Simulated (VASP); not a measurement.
Set up this calculation in VASP 6.6.1, as the native input.

```
Task                   : work function
Functional             : PBE
Potentials or basis    : VASP PAW PBE potentials, release 64 (Sb, As)
Cutoff                 : 520 eV
k mesh                 : 7 × 6 × 1
Occupations            : gaussian, width 0.05 eV
Spin                   : no spin polarisation
Dipole correction      : yes
Further INCAR settings : ALGO = Normal; EDIFF = 1e-06
```

The structure of SbAs lies in POSCAR:

```
SbAs
1.0
    4.0254977210      0.0000000000      0.0000000000
    0.0000000000      4.2954012614      0.0000000000
    0.0000000000      0.0000000000     23.7953909647
Sb As
4 4
Direct
    0.0000000000      0.0608613182      0.3151870886
    0.5000000000      0.6217226364      0.4383956962
    0.0000000000      0.1825839546      0.5616043038
    0.5000000000      0.7434452728      0.6848129114
    0.5000000000      0.5608613182      0.3151870886
    0.0000000000      0.1217226364      0.4383956962
    0.5000000000      0.6825839546      0.5616043038
    0.0000000000      0.2434452728      0.6848129114
```

The cell isn't the ideal one: the (0 1 2) slab of SbAs, cut from the database cell, not relaxed.

These files were run (other wordings do the same):

INCAR

```
PREC = Accurate
ENCUT = 520
EDIFF = 1E-6
ISMEAR = 0
SIGMA = 0.05
LREAL = F
LASPH = T
NELM = 80
ALGO = Normal
ISIF = 2
LWAVE = F
LCHARG = T
LDIPOL = T
IDIPOL = 3
DIPOL = 0.5 0.5 0.500
GGA = PE
LELF = T
LVHAR = T
LVACPOTAV = T
```

KPOINTS

```
Automatic mesh
0
Gamma
  7 6 1
```

Potentials or basis: VASP PAW PBE potentials, release 64 (Sb, As).

Run with:

```bash
$ cat potpaw_PBE.64/Sb/POTCAR potpaw_PBE.64/As/POTCAR > POTCAR
$ mpirun -np 1 vasp_std > vasp.out
```

Results of the run:

```
Largest force                   : 0.489 eV/Å
Band gap on the k mesh          : none (metal or under the smearing width)
Work function of the upper face : 4.46 eV
Work function of the lower face : 4.46 eV
```

It took 5.8 min on 1 thread of Intel(R) Xeon(R) Platinum 8259CL CPU @ 2.50GHz (Skylake/Cascade Lake) (shared host), peak memory 0.51 GiB.
